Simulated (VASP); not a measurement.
# Nb4Pd (Fmmm) in VASP: single point with r2SCAN

Aim: the single point of Nb4Pd with r2SCAN.

All numbers are computed with VASP 6.6.1; they aren't measurements. Logs are shortened: lines on timing, memory, paths and dates and some standing lists are left out, and cuts for length are marked.

### Step 1. The crystal as given

Symmetry: Fmmm, No. 69, orthorhombic system. Conventional cell: a = 3.427 Å, b = 4.456 Å, c = 22.985 Å, α = 90.00°, β = 90.00°, γ = 90.00°. Around Nb (site symmetry mm2) lie 4 Pd at 2.77 to 3.12 Å and 6 Nb at 2.81 to 2.91 Å. Nb (site symmetry mm2) is surrounded by 8 Nb at 2.81 to 2.96 Å. Around Pd (site symmetry mmm) lie 8 Nb at 2.77 to 3.12 Å and 4 Pd at 2.81 Å.

The cell comes from a database or a generator and needn't be the stable form of this composition.

### Step 2. Single point, r2SCAN

Contents of POSCAR:

```
Nb4Pd
1.0
    0.0000000000      2.2282241100     11.4926352000
    1.7133015000      0.0000000000     11.4926352000
    1.7133015000      2.2282241100      0.0000000000
Nb Pd
4 1
Direct
    0.4051231400      0.4051231400      0.5948768600
    0.8025347400      0.8025347400      0.1974652600
    0.1974652600      0.1974652600      0.8025347400
    0.5948768600      0.5948768600      0.4051231400
    0.0000000000      0.0000000000      0.0000000000
```

Contents of INCAR.step1:

```
PREC = Accurate ; ENCUT = 520
ISMEAR = 0 ; SIGMA = 0.1
LREAL = F ; LASPH = T
NELM = 100 ; NBANDS = 39
GGA = PE ; ALGO = Normal
EDIFF = 1E-4 ; LWAVE = T
LCHARG = F
```

Contents of INCAR.step2:

```
PREC = Accurate ; ENCUT = 520
EDIFF = 1E-7 ; ISMEAR = 0
SIGMA = 0.1 ; LREAL = F
LASPH = T ; NELM = 100
ALGO = Normal ; ISIF = 2
LWAVE = F ; LCHARG = F
METAGGA = R2SCAN ; LMIXTAU = T
NBANDS = 39 ; ISTART = 1
```

Contents of KPOINTS:

```
Automatic mesh
0
Gamma
  6 6 6
```

Potentials or basis: VASP PAW PBE potentials, release 64 (Nb_sv, Pd).

Run with:

```sh
> cat potpaw_PBE.64/Nb_sv/POTCAR potpaw_PBE.64/Pd/POTCAR > POTCAR
> cp INCAR.step1 INCAR
> mpirun -np 1 vasp_std > vasp.out
> cp INCAR.step2 INCAR
> mpirun -np 1 vasp_std > vasp.out
```

OUTCAR:

```text
PREC = Accurate
   ENCUT = 520
   EDIFF = 1E-7
   ISMEAR = 0
   LREAL = F
   LASPH = T
   NELM = 100
   ISIF = 2
   METAGGA = R2SCAN
   ISTART = 1

 ion  position               nearest neighbor table
   1  0.405  0.405  0.595-   5 2.77   5 2.77   2 2.91   2 2.91   5 3.12   5 3.12
   2  0.803  0.803  0.197-   1 2.91   1 2.91   3 2.96   3 2.96
   3  0.197  0.197  0.803-   4 2.91   4 2.91   2 2.96   2 2.96
   4  0.595  0.595  0.405-   5 2.77   5 2.77   3 2.91   3 2.91   5 3.12   5 3.12
   5  0.000  0.000  0.000-   4 2.77   4 2.77   1 2.77   1 2.77   1 3.12   4 3.12   4 3.12   1 3.12

  LATTYP: Found a face centered orthorhombic cell.
 ALAT       =     3.4266030000
 B/A-ratio  =     1.3005440724
 C/A-ratio  =     6.7078883664

  Lattice vectors:

 A1 = (   0.0000000000,   2.2282241100,  11.4926352000)
 A2 = (   1.7133015000,   0.0000000000,  11.4926352000)
 A3 = (   1.7133015000,   2.2282241100,   0.0000000000)

Analysis of symmetry for initial positions (statically):
=====================================================================
 Subroutine PRICEL returns:
 Original cell was already a primitive cell.

 Routine SETGRP: Setting up the symmetry group for a
 face centered orthorhombic supercell.

 Subroutine GETGRP returns: Found  8 space group operations
 (whereof  8 operations were pure point group operations)
 out of a pool of  8 trial point group operations.

The static configuration has the point symmetry D_2h.

Analysis of symmetry for dynamics (positions and initial velocities):
=====================================================================
 Subroutine PRICEL returns:
 Original cell was already a primitive cell.

 Routine SETGRP: Setting up the symmetry group for a
 face centered orthorhombic supercell.

 Subroutine GETGRP returns: Found  8 space group operations
 (whereof  8 operations were pure point group operations)
 out of a pool of  8 trial point group operations.

The dynamic configuration has the point symmetry D_2h.

 Subroutine INISYM returns: Found  8 space group operations
 (whereof  8 operations are pure point group operations),
 and found     1 'primitive' translations

----------------------------------------------------------------------------------------

                                     Primitive cell

  volume of cell :      87.7490

  direct lattice vectors                    reciprocal lattice vectors
[... 95 lines left out ...]
   EDIFFG = 0.1E-05   stopping-criterion for IOM
   NSW    =      0    number of steps for IOM
   IBRION =     -1    ionic relax: 0-MD 1-quasi-New 2-CG
   NFREE  =      0    steps in history (QN), initial steepest desc. (CG)
   ISIF   =      2    stress and relaxation
   ISYM   =      2    0-nonsym 1-usesym 2-fastsym
   POTIM  = 0.5000    time-step for ionic-motion
   TEBEG  =    0.0;   TEEND  =   0.0 temperature during run
   PSTRESS=    0.0 pullay stress
   NELECT =      62.0000    total number of electrons
   NUPDOWN=      -1.0000    fix difference up-down
   EMIN   =  10.00;   EMAX   =-10.00  energy-range for DOS
   EFERMI =   0.00;   METHOD = LEGACY
   ISMEAR =     0;   SIGMA  =   0.10  broadening in eV -4-tet -1-fermi 0-gaus
   EFERMI_NEDOS =   21; number of points for ismear=-14 and -15
   IALGO  =     38    algorithm
   IMIX   =      4    mixing-type and parameters
     AMIX     =   0.40;   BMIX     =  1.00
     AMIX_MAG =   1.60;   BMIX_MAG =  1.00
  volume/ion in A,a.u.               =      17.55       118.43
  Fermi-wavevector in a.u.,A,eV,Ry     =   1.458113  2.755435 28.927274  2.126095
  Thomas-Fermi vector in A             =   2.574836
   LORBIT       =      0    0 simple, 1 ext, 2 COOP (PROOUT), +10 PAW based schemes
   METAGGA = R2SCAN    functional components
   LHFCALC =     F    Hartree Fock is set to
   AEXX    =    0.0000 exact exchange contribution
   IVDW    =     0    specifies the selected vdW correction
   LEPSILON=     F    determine dielectric tensor
   LRPA    =     F    only Hartree local field effects (RPA)
 non-spin polarized calculation
 Gauss-broadening in eV      SIGMA  =   0.10
  energy-cutoff  :      520.00
  volume of cell :       87.75
 maximum number of plane-waves:      2397
 NGX is ok and might be reduce to    90
   NGX = 43   NGY = 43   NGZ = 11

 number of electron      61.9999997 magnetization

 Free energy of the ion-electron system (eV)
  ---------------------------------------------------
  ext. energy  EPLUGINS =         0.00000000
  ---------------------------------------------------
  free energy    TOTEN  =      -122.93244823 eV

  energy without entropy =     -122.90635669  energy(sigma->0) =     -122.91940246

 E-fermi :  10.9069     XC(G=0): -13.6555

 val. band max:       10.9058516718   @ k =  -0.1667   0.3333   0.5000
 cond. band min:      10.9228605496   @ k =   0.0000   0.1667   0.1667
 fundamental gap:      0.0170088778
 Fermi energy:        10.9069162757

 k-point     1 :       0.0000    0.0000    0.0000
  band No.  band energies     occupation
      1     -45.4987      2.00000
      2     -45.4958      2.00000
      3     -45.1393      2.00000
      4     -45.0424      2.00000
      5     -21.1874      2.00000
      6     -21.0404      2.00000
[... 997 lines left out ...]
     38      12.7906      0.00000
     39      13.1088      0.00000

 [... further k-points ...]

------------------------ aborting loop because EDIFF is reached ----------------------------------------

  FORCE on cell =-STRESS in cart. coord.  units (eV):
  Direction    XX          YY          ZZ          XY          YZ          ZX
  --------------------------------------------------------------------------------------
  -------------------------------------------------------------------------------------
  Total       -1.4860034     -1.3196877     -1.7140834      0.0000000      0.0000000      0.0000000
  in kB      -27.1323930    -24.0956961    -31.2968221      0.0000000      0.0000000      0.0000000
  external PRESSURE =     -27.5083037 kB  Pullay stress =       0.0000000 kB

 VOLUME and BASIS-vectors are now :
 -----------------------------------------------------------------------------
  energy-cutoff  :      520.00
  volume of cell :       87.75
      direct lattice vectors                 reciprocal lattice vectors
     0.000000000  2.228224110 11.492635200    -0.291834216  0.224393946  0.043506123
     1.713301500  0.000000000 11.492635200     0.291834216 -0.224393946  0.043506123
     1.713301500  2.228224110  0.000000000     0.291834216  0.224393946 -0.043506123

 POSITION                                       TOTAL-FORCE (eV/Angst)
 -----------------------------------------------------------------------------------
      1.71330      2.22822      9.31186         0.000000      0.000000     -0.123610
      1.71330      2.22822     18.44648         0.000000      0.000000     -0.019531
      1.71330      2.22822      4.53879         0.000000      0.000000      0.019531
      1.71330      2.22822     13.67341         0.000000      0.000000      0.123610
      0.00000      0.00000      0.00000         0.000000      0.000000      0.000000
 -----------------------------------------------------------------------------------
    total drift:                                0.000000      0.000000      0.000000

  FREE ENERGIE OF THE ION-ELECTRON SYSTEM (eV)
  ---------------------------------------------------
  free  energy   TOTEN  =      -122.9324482329 eV

  energy  without entropy=     -122.9063566864  energy(sigma->0) =     -122.91940246
```

OSZICAR.step1:

```text
N       E                     dE             d eps       ncg     rms          rms(c)
DAV:   1     0.788832610542E+03    0.78883E+03   -0.33627E+04  3628   0.166E+03
DAV:   2     0.156295243830E+02   -0.77320E+03   -0.75083E+03  4163   0.665E+02
DAV:   3    -0.453660959223E+02   -0.60996E+02   -0.58512E+02  6248   0.134E+02
DAV:   4    -0.491865156705E+02   -0.38204E+01   -0.37758E+01  5785   0.327E+01
DAV:   5    -0.493994534073E+02   -0.21294E+00   -0.21198E+00  5894   0.750E+00    0.162E+01
DAV:   6    -0.509218091811E+02   -0.15224E+01   -0.32261E+01  4880   0.375E+01    0.150E+01
DAV:   7    -0.470531309395E+02    0.38687E+01   -0.15652E+01  5536   0.207E+01    0.489E+00
DAV:   8    -0.470019478854E+02    0.51183E-01   -0.56323E+00  5659   0.154E+01    0.477E+00
DAV:   9    -0.466439544667E+02    0.35799E+00   -0.19204E+00  5036   0.905E+00    0.169E+00
DAV:  10    -0.466757676880E+02   -0.31813E-01   -0.29226E-01  5400   0.304E+00    0.685E-01
DAV:  11    -0.466719834710E+02    0.37842E-02   -0.23918E-02  5312   0.141E+00    0.226E-01
DAV:  12    -0.466709748865E+02    0.10086E-02   -0.58618E-03  5152   0.481E-01    0.102E-01
DAV:  13    -0.466709326741E+02    0.42212E-04   -0.74655E-04  4286   0.190E-01
   1 F= -.46670933E+02 E0= -.46656429E+02  d E =-.290072E-01
```

Wall time 39 min (1 thread of AMD EPYC 9R45 (Zen 5), shared host); peak memory 0.51 GiB.

Results:

| Quantity | Value |
| --- | --- |
| Free energy | -122.9324 eV |
| Pressure | -2.8 GPa |
| Largest force | 0.124 eV/Å |
| Band gap on the k mesh | none (metal or under the smearing width) |

Forces in eV/Å, atoms in the order of the input:
```
Nb   0.000  0.000 -0.124
Nb   0.000  0.000 -0.020
Nb   0.000  0.000  0.020
Nb   0.000  0.000  0.124
Pd   0.000  0.000  0.000
```

Stress tensor (GPa, compression positive):
```
-2.71  0.00  0.00
 0.00 -2.41  0.00
 0.00  0.00 -3.13
```

Levels at points of the mesh, in eV from the Fermi level:
```
           k point  band 29  band 30  band 31  band 32  band 33  band 34
(0.00, 0.00, 0.00)    -1.17    -0.46    -0.05     0.46     1.04     1.19
(0.50, 0.00, 0.00)    -0.83    -0.73     0.57     0.66     1.81     1.87
(0.50, 0.50, 0.00)    -1.03    -0.51    -0.10     0.28     0.48     1.11
(0.50, 0.00, 0.50)    -0.69    -0.64     2.06     2.48     2.51     2.74
(0.00, 0.50, 0.50)     0.29     0.40     0.58     1.19     2.44     2.48
```

Caveat: the k mesh is coarse (spacing up to 0.39 Å⁻¹), so the values aren't converged; the PAW data sets were made with another functional, which shifts forces and pressure a little.
